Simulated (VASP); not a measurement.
Set up this calculation in VASP 6.6.1, as the native input.

```
Task                   : single point
Functional             : PBE
Potentials or basis    : VASP PAW PBE potentials, release 64 (Ga_d, Ta_pv)
Cutoff                 : 520 eV
k mesh                 : 7 × 7 × 1
Occupations            : fermi-dirac, width 0.05 eV
Spin                   : no spin polarisation
Dipole correction      : yes
Further INCAR settings : ALGO = Normal; EDIFF = 1e-07; NBANDS = 87
```

The structure of TaGa3 lies in POSCAR:

```
TaGa3
1.0
    3.7960000000      0.0000000000      0.0000000000
    0.0000000000      3.7960000000      0.0000000000
    0.0000000000      0.0000000000     25.8800000000
Ga Ta
9 3
Direct
    0.5000000000      0.0000000000      0.2897990726
    0.0000000000      0.5000000000      0.2897990726
    0.0000000000      0.0000000000      0.3738794436
    0.0000000000      0.5000000000      0.4579598145
    0.5000000000      0.0000000000      0.4579598145
    0.5000000000      0.5000000000      0.5420401855
    0.5000000000      0.0000000000      0.6261205564
    0.0000000000      0.5000000000      0.6261205564
    0.0000000000      0.0000000000      0.7102009274
    0.5000000000      0.5000000000      0.3738794436
    0.0000000000      0.0000000000      0.5420401855
    0.5000000000      0.5000000000      0.7102009274
```

The cell isn't the ideal one: the (0 0 1) slab of TaGa3, cut from the database cell, not relaxed.

One way to write it, as run:

INCAR

```
SYSTEM = TaGa3
  PREC = Accurate
  ENCUT = 520
  EDIFF = 1E-7
  ISMEAR = -1
  SIGMA = 0.05
  LREAL = .FALSE.
  LASPH = .TRUE.
  NELM = 60
  ALGO = Normal
  ISIF = 2
  LWAVE = .FALSE.
  LCHARG = .FALSE.
  LDIPOL = .TRUE.
  IDIPOL = 3
  DIPOL = 0.5 0.5 0.500
  GGA = PE
  NBANDS = 87
```

KPOINTS

```
regular mesh
0
G
  7 7 1
  0 0 0
```

Potentials or basis: VASP PAW PBE potentials, release 64 (Ga_d, Ta_pv).

Run with:

```sh
$ cat potpaw_PBE.64/Ga_d/POTCAR potpaw_PBE.64/Ta_pv/POTCAR > POTCAR
$ mpirun -np 1 vasp_std > vasp.out
```

Results of the run:

The largest force is 1.787 eV/Å and the band gap on the k mesh is none (metal or under the smearing width).

Run time: 8.7 min on 1 thread of Intel(R) Xeon(R) Platinum 8488C (Sapphire Rapids), with other jobs on the host, peak memory 0.52 GiB.
